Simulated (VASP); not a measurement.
# TiTeS (P3m1) in VASP: further runs

The runs below take TiTeS through single point, with BLYP, LDA, PBEsol.

Program: VASP 6.6.1. These are calculated values, not measurements. Logs are shortened: lines on timing, memory, paths and dates and some standing lists are left out, and cuts for length are marked.

**1. The cell of the first run**

Symmetry: P3m1, No. 156, trigonal system. The conventional cell has a = 3.603 Å, b = 3.603 Å, c = 6.526 Å, α = 90.00°, β = 90.00°, γ = 120.00°. Within 3.2 Å of Ti (site symmetry 3m) lie 3 S at 2.41 Å and 3 Te at 2.80 Å. Within 3.8 Å of Te (site symmetry 3m) lie 3 Ti at 2.80 Å and 6 Te at 3.60 Å and 3 S at 3.72 Å. S (site symmetry 3m) has 3 Ti at 2.41 Å within 3.2 Å.

**2. Single point, BLYP**

Contents of INCAR:

```
SYSTEM = TiTeS
PREC     = Accurate       ! precision mode
ENCUT    = 500            ! plane-wave cutoff, eV
EDIFF    = 1E-6           ! SCF threshold, eV
ISMEAR   = -1             ! smearing method
SIGMA    = 0.1            ! smearing width, eV
LREAL    = .FALSE.        ! projectors in reciprocal space
LASPH    = .TRUE.         ! aspherical terms in the spheres
NELM     = 120            ! most SCF steps
ALGO     = Normal         ! electronic algorithm
ISIF     = 2              ! what is computed and relaxed
LWAVE    = .FALSE.        ! write WAVECAR
LCHARG   = .TRUE.         ! write CHGCAR
GGA      = B5             ! functional
ALDAX    = 1.0          
AGGAX    = 1.0          
AGGAC    = 1.0          
ALDAC    = 0.0          
LELF     = .TRUE.         ! ELF
LVHAR    = .TRUE.       
NBANDS   = 19             ! bands
GGA_COMPAT= .FALSE.
```

Contents of KPOINTS:

```
Automatic mesh
0
G
  6 6 3
  0 0 0
```

Contents of POSCAR:

```
TiTeS
1.0
    3.6035000000      0.0000000000      0.0000000000
   -1.8017500000      3.1207225425      0.0000000000
    0.0000000000      0.0000000000      6.5255900000
Ti Te S
1 1 1
Direct
    0.3333333333      0.6666666667      0.0332700000
    0.0000000000      0.0000000000      0.7470100000
    0.6666666667      0.3333333333      0.2197200000
```

Potentials or basis: VASP PAW PBE potentials, release 64 (Ti_sv, Te, S).

Launch:

```sh
> cat potpaw_PBE.64/Ti_sv/POTCAR potpaw_PBE.64/Te/POTCAR potpaw_PBE.64/S/POTCAR > POTCAR
> mpirun -np 1 vasp_std > vasp.out
```

OUTCAR:

```text
SYSTEM = TiTeS
   PREC = Accurate
   ENCUT = 500
   EDIFF = 1E-6
   ISMEAR = -1
   LREAL = .FALSE.
   LASPH = .TRUE.
   NELM = 120
   ISIF = 2
   GGA = B5

 ion  position               nearest neighbor table
   1  0.333  0.667  0.033-   3 2.41   3 2.41   3 2.41   2 2.80   2 2.80   2 2.80
   2  0.000  0.000  0.747-   1 2.80   1 2.80   1 2.80
   3  0.667  0.333  0.220-   1 2.41   1 2.41   1 2.41

  LATTYP: Found a hexagonal cell.
 ALAT       =     3.6035000000
 C/A-ratio  =     1.8109032885

  Lattice vectors:

 A1 = (   3.6035000000,   0.0000000000,   0.0000000000)
 A2 = (  -1.8017500000,   3.1207225425,   0.0000000000)
 A3 = (   0.0000000000,   0.0000000000,   6.5255900000)

Analysis of symmetry for initial positions (statically):
=====================================================================
 Subroutine PRICEL returns:
 Original cell was already a primitive cell.

 Routine SETGRP: Setting up the symmetry group for a
 hexagonal supercell.

 Subroutine GETGRP returns: Found  6 space group operations
 (whereof  6 operations were pure point group operations)
 out of a pool of 24 trial point group operations.

The static configuration has the point symmetry C_3v.

Analysis of symmetry for dynamics (positions and initial velocities):
=====================================================================
 Subroutine PRICEL returns:
 Original cell was already a primitive cell.

 Routine SETGRP: Setting up the symmetry group for a
 hexagonal supercell.

 Subroutine GETGRP returns: Found  6 space group operations
 (whereof  6 operations were pure point group operations)
 out of a pool of 24 trial point group operations.

The dynamic configuration has the point symmetry C_3v.

 Subroutine INISYM returns: Found  6 space group operations
 (whereof  6 operations are pure point group operations),
 and found     1 'primitive' translations

----------------------------------------------------------------------------------------

                                     Primitive cell

  volume of cell :      73.3837

  direct lattice vectors                    reciprocal lattice vectors
     3.603500000  0.000000000  0.000000000     0.277507978  0.160219306  0.000000000
    -1.801750000  3.120722542  0.000000000     0.000000000  0.320438612  0.000000000
     0.000000000  0.000000000  6.525590000     0.000000000  0.000000000  0.153242849

  length of vectors
     3.603500000  3.603500000  6.525590000     0.320438612  0.320438612  0.153242849

  position of ions in fractional coordinates (direct lattice)
     0.333333333  0.666666667  0.033270000
     0.000000000  0.000000000  0.747010000
     0.666666667  0.333333333  0.219720000

  ion indices of the primitive-cell ions
   primitive index   ion index
                 1           1
                 2           2
                 3           3

----------------------------------------------------------------------------------------

 KPOINTS: Automatic mesh

Automatic generation of k-mesh.
 Grid dimensions read from file:
 generate k-points for:    6    6    3

 Generating k-lattice:

  Cartesian coordinates                     Fractional coordinates (reciprocal lattice)
     0.046251330  0.026703218  0.000000000     0.166666667  0.000000000  0.000000000
     0.000000000  0.053406435  0.000000000     0.000000000  0.166666667  0.000000000
     0.000000000  0.000000000  0.051080950     0.000000000  0.000000000  0.333333333

  Length of vectors
     0.053406435  0.053406435  0.051080950

  Shift w.r.t. Gamma in fractional coordinates (k-lattice)
     0.000000000  0.000000000  0.000000000

 Subroutine IBZKPT returns following result:
 ===========================================

 Found     17 irreducible k-points:

 Following reciprocal coordinates:
            Coordinates               Weight
  0.000000  0.000000  0.000000      1.000000
  0.166667  0.000000  0.000000      6.000000
  0.333333  0.000000  0.000000      6.000000
  0.500000  0.000000  0.000000      3.000000
  0.166667  0.166667  0.000000      6.000000
  0.333333  0.166667  0.000000     12.000000
[... 9 lines left out ...]
 -0.166667  0.500000  0.333333     12.000000
  0.333333  0.333333  0.333333      4.000000
   k-points           NKPTS =     17   k-points in BZ     NKDIM =     17   number of bands    NBANDS=     19
   number of dos      NEDOS =    301   number of ions     NIONS =      3
   total plane-waves  NPLWV =  37632
   dimension x,y,z NGX =    28 NGY =   28 NGZ =   48
   dimension x,y,z NGXF=    56 NGYF=   56 NGZF=   96
   ions per type =               1   1   1
   NGX,Y,Z   is equivalent  to a cutoff of  12.92, 12.92, 12.23 a.u.
   NGXF,Y,Z  is equivalent  to a cutoff of  25.84, 25.84, 24.46 a.u.
 SYSTEM =  TiTeS
   PREC   = accura    normal or accurate (medium, high low for compatibility)
   ISTART =      0    job   : 0-new  1-cont  2-samecut
   ICHARG =      2    charge: 1-file 2-atom 10-const
   ISPIN  =      1    spin polarized calculation?
   LNONCOLLINEAR =      F non collinear calculations
   LSORBIT =      F    spin-orbit coupling
   LASPH  =      T    aspherical Exc in radial PAW
   ENCUT  =  500.0 eV  36.75 Ry    6.06 a.u.   6.57  6.57 11.90*2*pi/ulx,y,z
   NELM   =    120;   NELMIN=  2; NELMDL= -5     # of ELM steps
   EDIFF  = 0.1E-05   stopping-criterion for ELM
   LREAL  =      F    real-space projection
   EDIFFG = 0.1E-04   stopping-criterion for IOM
   NSW    =      0    number of steps for IOM
   IBRION =     -1    ionic relax: 0-MD 1-quasi-New 2-CG
   NFREE  =      0    steps in history (QN), initial steepest desc. (CG)
   ISIF   =      2    stress and relaxation
   ISYM   =      2    0-nonsym 1-usesym 2-fastsym
   POTIM  = 0.5000    time-step for ionic-motion
   TEBEG  =    0.0;   TEEND  =   0.0 temperature during run
   PSTRESS=    0.0 pullay stress
   NELECT =      24.0000    total number of electrons
   NUPDOWN=      -1.0000    fix difference up-down
   EMIN   =  10.00;   EMAX   =-10.00  energy-range for DOS
   EFERMI =   0.00;   METHOD = LEGACY
   ISMEAR =    -1;   SIGMA  =   0.10  broadening in eV -4-tet -1-fermi 0-gaus
   EFERMI_NEDOS =   21; number of points for ismear=-14 and -15
   IALGO  =     38    algorithm
   IMIX   =      4    mixing-type and parameters
     AMIX     =   0.40;   BMIX     =  1.00
     AMIX_MAG =   1.60;   BMIX_MAG =  1.00
  volume/ion in A,a.u.               =      24.46       165.07
  Fermi-wavevector in a.u.,A,eV,Ry     =   1.127921  2.131462 17.309416  1.272206
  Thomas-Fermi vector in A             =   2.264609
   LORBIT       =      0    0 simple, 1 ext, 2 COOP (PROOUT), +10 PAW based schemes
   GGA     = B5    functional components
   LHFCALC =     F    Hartree Fock is set to
   AEXX    =    0.0000 exact exchange contribution
   IVDW    =     0    specifies the selected vdW correction
   LEPSILON=     F    determine dielectric tensor
   LRPA    =     F    only Hartree local field effects (RPA)
 non-spin polarized calculation
  energy-cutoff  :      500.00
  volume of cell :       73.38
 maximum number of plane-waves:      1907
 NGX is ok and might be reduce to    28
   NGX = 13   NGY = 13   NGZ = 23

 number of electron      24.0000001 magnetization

 Free energy of the ion-electron system (eV)
  ---------------------------------------------------
  ext. energy  EPLUGINS =         0.00000000
  ---------------------------------------------------
  free energy    TOTEN  =       -16.10689937 eV

  energy without entropy =      -16.06755697  energy(sigma->0) =      -16.08722817

 E-fermi :   6.1735     XC(G=0):  -8.9867

 val. band max:        5.8402452632   @ k =   0.0000   0.1667   0.3333
 cond. band min:       6.2532115054   @ k =   0.5000   0.0000   0.3333
 fundamental gap:      0.4129662422
 Fermi energy:         6.1735109477

 k-point     1 :       0.0000    0.0000    0.0000
  band No.  band energies     occupation
      1     -51.3358      2.00000
      2     -27.7353      2.00000
      3     -27.7353      2.00000
      4     -27.7002      2.00000
      5      -7.3006      2.00000
      6      -5.5428      2.00000
[... 11 lines left out ...]
     18      11.0186      0.00000
     19      12.8859      0.00000

 k-point     2 :       0.1667    0.0000    0.0000
  band No.  band energies     occupation
      1     -51.3343      2.00000
      2     -27.7539      2.00000
      3     -27.7396      2.00000
      4     -27.6964      2.00000
      5      -7.0862      2.00000
      6      -5.3288      2.00000
[... 11 lines left out ...]
     18      11.9814      0.00000
     19      13.4487      0.00000

 k-point     3 :       0.3333    0.0000    0.0000
  band No.  band energies     occupation
      1     -51.3314      2.00000
      2     -27.7907      2.00000
      3     -27.7480      2.00000
      4     -27.6891      2.00000
      5      -6.6471      2.00000
      6      -4.7415      2.00000
[... 11 lines left out ...]
     18      12.1463      0.00000
     19      12.6615      0.00000

 k-point     4 :       0.5000    0.0000    0.0000
  band No.  band energies     occupation
      1     -51.3299      2.00000
      2     -27.8089      2.00000
      3     -27.7522      2.00000
      4     -27.6854      2.00000
      5      -6.4273      2.00000
      6      -4.2960      2.00000
[... 11 lines left out ...]
     18      11.7214      0.00000
     19      12.2528      0.00000

 k-point     5 :       0.1667    0.1667    0.0000
  band No.  band energies     occupation
      1     -51.3321      2.00000
      2     -27.7780      2.00000
      3     -27.7494      2.00000
      4     -27.6909      2.00000
      5      -6.7593      2.00000
      6      -4.9179      2.00000
[... 11 lines left out ...]
     18      12.8507      0.00000
     19      13.4942      0.00000
[... 180 lines left out ...]
      2     -27.7780      2.00000
      3     -27.7494      2.00000
      4     -27.6909      2.00000
      5      -6.7308      2.00000
      6      -4.9771      2.00000
[... 11 lines left out ...]
     18      13.0227      0.00000
     19      13.4740      0.00000

 k-point    15 :       0.3333    0.1667    0.3333
  band No.  band energies     occupation
      1     -51.3299      2.00000
      2     -27.7995      2.00000
      3     -27.7617      2.00000
      4     -27.6855      2.00000
      5      -6.4303      2.00000
      6      -4.3183      2.00000
[... 11 lines left out ...]
     18      11.7131      0.00000
     19      13.1592      0.00000

 k-point    16 :      -0.1667    0.5000    0.3333
  band No.  band energies     occupation
      1     -51.3299      2.00000
      2     -27.7995      2.00000
      3     -27.7617      2.00000
      4     -27.6855      2.00000
      5      -6.4324      2.00000
      6      -4.3110      2.00000
[... 11 lines left out ...]
     18      11.7786      0.00000
     19      13.1166      0.00000

 k-point    17 :       0.3333    0.3333    0.3333
  band No.  band energies     occupation
      1     -51.3292      2.00000
      2     -27.7900      2.00000
      3     -27.7825      2.00000
      4     -27.6837      2.00000
      5      -6.3369      2.00000
      6      -4.0434      2.00000
[... 11 lines left out ...]
     18      12.0888      0.00000
     19      12.9575      0.00000

------------------------ aborting loop because EDIFF is reached ----------------------------------------

  FORCE on cell =-STRESS in cart. coord.  units (eV):
  Direction    XX          YY          ZZ          XY          YZ          ZX
  --------------------------------------------------------------------------------------
  -------------------------------------------------------------------------------------
  Total        2.1303704      2.1303704      1.9720460      0.0000000      0.0000000     -0.0000000
  in kB       46.5121316     46.5121316     43.0554528      0.0000000      0.0000000     -0.0000000
  external PRESSURE =      45.3599053 kB  Pullay stress =       0.0000000 kB

 VOLUME and BASIS-vectors are now :
 -----------------------------------------------------------------------------
  energy-cutoff  :      500.00
  volume of cell :       73.38
      direct lattice vectors                 reciprocal lattice vectors
     3.603500000  0.000000000  0.000000000     0.277507978  0.160219306  0.000000000
    -1.801750000  3.120722542  0.000000000     0.000000000  0.320438612  0.000000000
     0.000000000  0.000000000  6.525590000     0.000000000  0.000000000  0.153242849

 POSITION                                       TOTAL-FORCE (eV/Angst)
 -----------------------------------------------------------------------------------
     -0.00000      2.08048      0.21711         0.000000     -0.000000      0.209852
      0.00000      0.00000      4.87468        -0.000000      0.000000     -0.427590
      1.80175      1.04024      1.43380        -0.000000      0.000000      0.217738
 -----------------------------------------------------------------------------------
    total drift:                                0.000000     -0.000000      0.000312

  FREE ENERGIE OF THE ION-ELECTRON SYSTEM (eV)
  ---------------------------------------------------
  free  energy   TOTEN  =       -16.1068993700 eV

  energy  without entropy=      -16.0675569687  energy(sigma->0) =      -16.08722817
```

It took 24 s on 1 thread of Intel Xeon 6975P-C (Granite Rapids), shared host; peak memory 0.19 GiB.

Results:

* Free energy: -16.1069 eV
* Pressure: 4.5 GPa
* Largest force: 0.428 eV/Å
* Band gap on the k mesh: zero (bands 12 and 13 overlap by 0.15 eV)

Forces on the atoms (eV/Å):
```
Ti   0.000  0.000  0.210
Te   0.000  0.000 -0.428
S    0.000  0.000  0.218
```

Caveat: the cell stands under pressure; the PAW data sets were made with another functional, which shifts forces and pressure a little; spin-orbit coupling is left out, which moves the levels of the heavy elements; this functional lacks dispersion, which binds layers or chains, so the pressure and a relaxed spacing across them are unreliable.

**3. Single point, LDA**

INCAR: that of step 2 with these lines changed.

```diff
@@ -12,10 +12,4 @@
 LWAVE    = .FALSE.        ! write WAVECAR
-LCHARG   = .TRUE.         ! write CHGCAR
-GGA      = B5             ! functional
-ALDAX    = 1.0          
-AGGAX    = 1.0          
-AGGAC    = 1.0          
-ALDAC    = 0.0          
-LELF     = .TRUE.         ! ELF
-LVHAR    = .TRUE.       
+LCHARG   = .FALSE.        ! write CHGCAR
+GGA      = CA             ! functional
 NBANDS   = 19             ! bands
```

KPOINTS is that of step 2.

POSCAR is that of step 2.

Potentials or basis: VASP PAW LDA potentials, release 64 (Ti_sv, Te, S).

Launch:

```sh
> cat potpaw_LDA.64/Ti_sv/POTCAR potpaw_LDA.64/Te/POTCAR potpaw_LDA.64/S/POTCAR > POTCAR
> mpirun -np 1 vasp_std > vasp.out
```

It took 14 s on 1 thread of Intel Xeon 6975P-C (Granite Rapids), shared host; peak memory 0.17 GiB.

It converged, with:

```yaml
Free_energy: -20.1405 eV
Pressure: -4.6 GPa
Largest_force: 0.365 eV/Å
Band_gap_on_the_k_mesh: zero (bands 12 and 13 overlap by 0.21 eV)
```

Forces in eV/Å, atoms in the order of the input:
```
Ti   0.000  0.000  0.206
Te   0.000  0.000  0.159
S    0.000  0.000 -0.365
```

Stress tensor (GPa, compression positive):
```
-5.21  0.00  0.00
 0.00 -5.21  0.00
 0.00  0.00 -3.40
```

Levels at points of the mesh, in eV from the Fermi level:
```csv
k point,band 9,band 10,band 11,band 12,band 13,band 14,band 15,band 16
"(0.00, 0.00, 0.00)",-3.00,-0.97,0.27,0.27,0.99,0.99,1.08,3.43
"(0.50, 0.00, 0.00)",-3.10,-2.94,-2.23,-0.88,0.15,1.13,1.36,2.76
```

Caveat: the cell stands under tension; spin-orbit coupling is left out, which moves the levels of the heavy elements.

**4. Single point, PBEsol**

Contents of INCAR:

```
PREC = Accurate
ENCUT = 500
EDIFF = 1E-6
ISMEAR = -1
SIGMA = 0.1
LREAL = False
LASPH = True
NELM = 120
ALGO = Normal
ISIF = 2
LWAVE = False
LCHARG = False
GGA = PS
NBANDS = 19
GGA_COMPAT = False
```

Contents of KPOINTS:

```
Automatic mesh
0
Gamma
  6 6 3
```

POSCAR is that of step 3.

Potentials or basis: VASP PAW PBE potentials, release 64 (Ti_sv, Te, S).

Launch:

```sh
> cat potpaw_PBE.64/Ti_sv/POTCAR potpaw_PBE.64/Te/POTCAR potpaw_PBE.64/S/POTCAR > POTCAR
> mpirun -np 1 vasp_std > vasp.out
```

It took 16 s on 1 thread of Intel Xeon 6975P-C (Granite Rapids), shared host; peak memory 0.19 GiB.

Results (log left out):

| Property | Result |
| --- | --- |
| Free energy | -19.3724 eV |
| Pressure | -2.6 GPa |
| Largest force | 0.165 eV/Å |
| Band gap on the k mesh | zero (bands 12 and 13 overlap by 0.22 eV) |

Forces in eV/Å, atoms in the order of the input:
```
Ti   0.000  0.000  0.160
Te   0.000  0.000  0.005
S    0.000  0.000 -0.165
```

Stress tensor (GPa, compression positive):
```
-3.22  0.00  0.00
 0.00 -3.22  0.00
 0.00  0.00 -1.32
```

Levels at points of the mesh, in eV from the Fermi level:
```
           k point  band 10  band 11  band 12  band 13  band 14  band 15
(0.00, 0.00, 0.00)    -1.00     0.28     0.28     0.98     0.98     1.08
(0.50, 0.00, 0.00)    -2.99    -2.27    -0.91     0.14     1.15     1.38
```

Caveat: the PAW data sets were made with another functional, which shifts forces and pressure a little; spin-orbit coupling is left out, which moves the levels of the heavy elements; this functional lacks dispersion, which binds layers or chains, so the pressure and a relaxed spacing across them are unreliable.

**5. The runs side by side**

```tsv
level	potentials or basis	gap on the mesh (eV)	pressure (GPa)	largest force (eV/Å)
BLYP	VASP PAW PBE potentials, release 64 (Ti_sv, Te, S)	none	4.5	0.43
LDA	VASP PAW LDA potentials, release 64 (Ti_sv, Te, S)	none	-4.6	0.37
PBEsol	VASP PAW PBE potentials, release 64 (Ti_sv, Te, S)	none	-2.6	0.17
```

Alike in all rows: task single point; no spin polarisation; cell as given; k mesh 6 × 6 × 3; cutoff (eV) 500; smearing fermi-dirac 0.1 eV.

Caveats: spin-orbit coupling is left out, which moves the levels of the heavy elements; the PAW data sets were made with another functional, which shifts forces and pressure a little (at least some runs); this functional lacks dispersion, which binds layers or chains, so the pressure and a relaxed spacing across them are unreliable (at least some runs); the cell stands under pressure (at least some runs); the cell stands under tension (at least some runs).

Total energies depend on the potentials used, so only differences within one code and one set of settings carry meaning.

The gap in the log of VASP goes by the Fermi energy; the results here count the filled bands.